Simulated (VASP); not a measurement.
A run of VASP 6.6.1 is set up as follows.

The input POSCAR:

```
CdIn
1.0
    3.0351787574      0.0000000000      0.0000000000
   -1.5175893787      2.6285419089      0.0000000000
    0.0000000000      0.0000000000      5.8965549756
Cd In
1 1
Direct
    0.0000000000      0.0000000000      0.5000000000
    0.6666666667      0.3333333333      0.0000000000
```

INCAR.step1

```
PREC     = Accurate       # precision mode
ENCUT    = 520            # plane-wave cutoff, eV
ISMEAR   = 0              # smearing method
SIGMA    = 0.1            # smearing width, eV
LREAL    = F              # projectors in reciprocal space
LASPH    = T              # aspherical terms in the spheres
NELM     = 100            # most SCF steps
NBANDS   = 20             # bands
GGA      = PE             # functional
ALGO     = Normal         # electronic algorithm
EDIFF    = 1E-4           # SCF threshold, eV
LWAVE    = T              # write WAVECAR
LCHARG   = F              # write CHGCAR
```

The input INCAR.step2:

```
PREC     = Accurate       # precision mode
ENCUT    = 520            # plane-wave cutoff, eV
EDIFF    = 1E-6           # SCF threshold, eV
ISMEAR   = 0              # smearing method
SIGMA    = 0.1            # smearing width, eV
LREAL    = F              # projectors in reciprocal space
LASPH    = T              # aspherical terms in the spheres
NELM     = 100            # most SCF steps
ALGO     = Normal         # electronic algorithm
ISIF     = 2              # what is computed and relaxed
LWAVE    = F              # write WAVECAR
LCHARG   = F              # write CHGCAR
METAGGA  = R2SCAN         # meta-GGA
LMIXTAU  = T            
NBANDS   = 20             # bands
ISTART   = 1
```

The input KPOINTS:

```
regular mesh
0
Gamma
  15 15 8
```

Potentials or basis: VASP PAW PBE potentials, release 64 (Cd, In_d).

Launch:

```bash
$ cat potpaw_PBE.64/Cd/POTCAR potpaw_PBE.64/In_d/POTCAR > POTCAR
$ cp INCAR.step1 INCAR
$ mpirun -np 1 vasp_std > vasp.out
$ cp INCAR.step2 INCAR
$ mpirun -np 1 vasp_std > vasp.out
```

**Question.** What does it give for the band gap on the k mesh?

**Answer.** None (metal or under the smearing width).

**Question.** What does it give for the pressure?

**Answer.** 3.0 GPa.

Stress tensor (GPa, compression positive):
```
4.43 0.00 0.00
0.00 4.43 0.00
0.00 0.00 0.13
```

Caveat: the PAW data sets were made with another functional, which shifts forces and pressure a little.

Timing: the r2SCAN single point behind this (2 atoms in its input) needed 2.8 min (wall time) on one MPI rank of Intel Xeon Platinum 8488C (Sapphire Rapids). The host was shared with other jobs, which can slow a run.
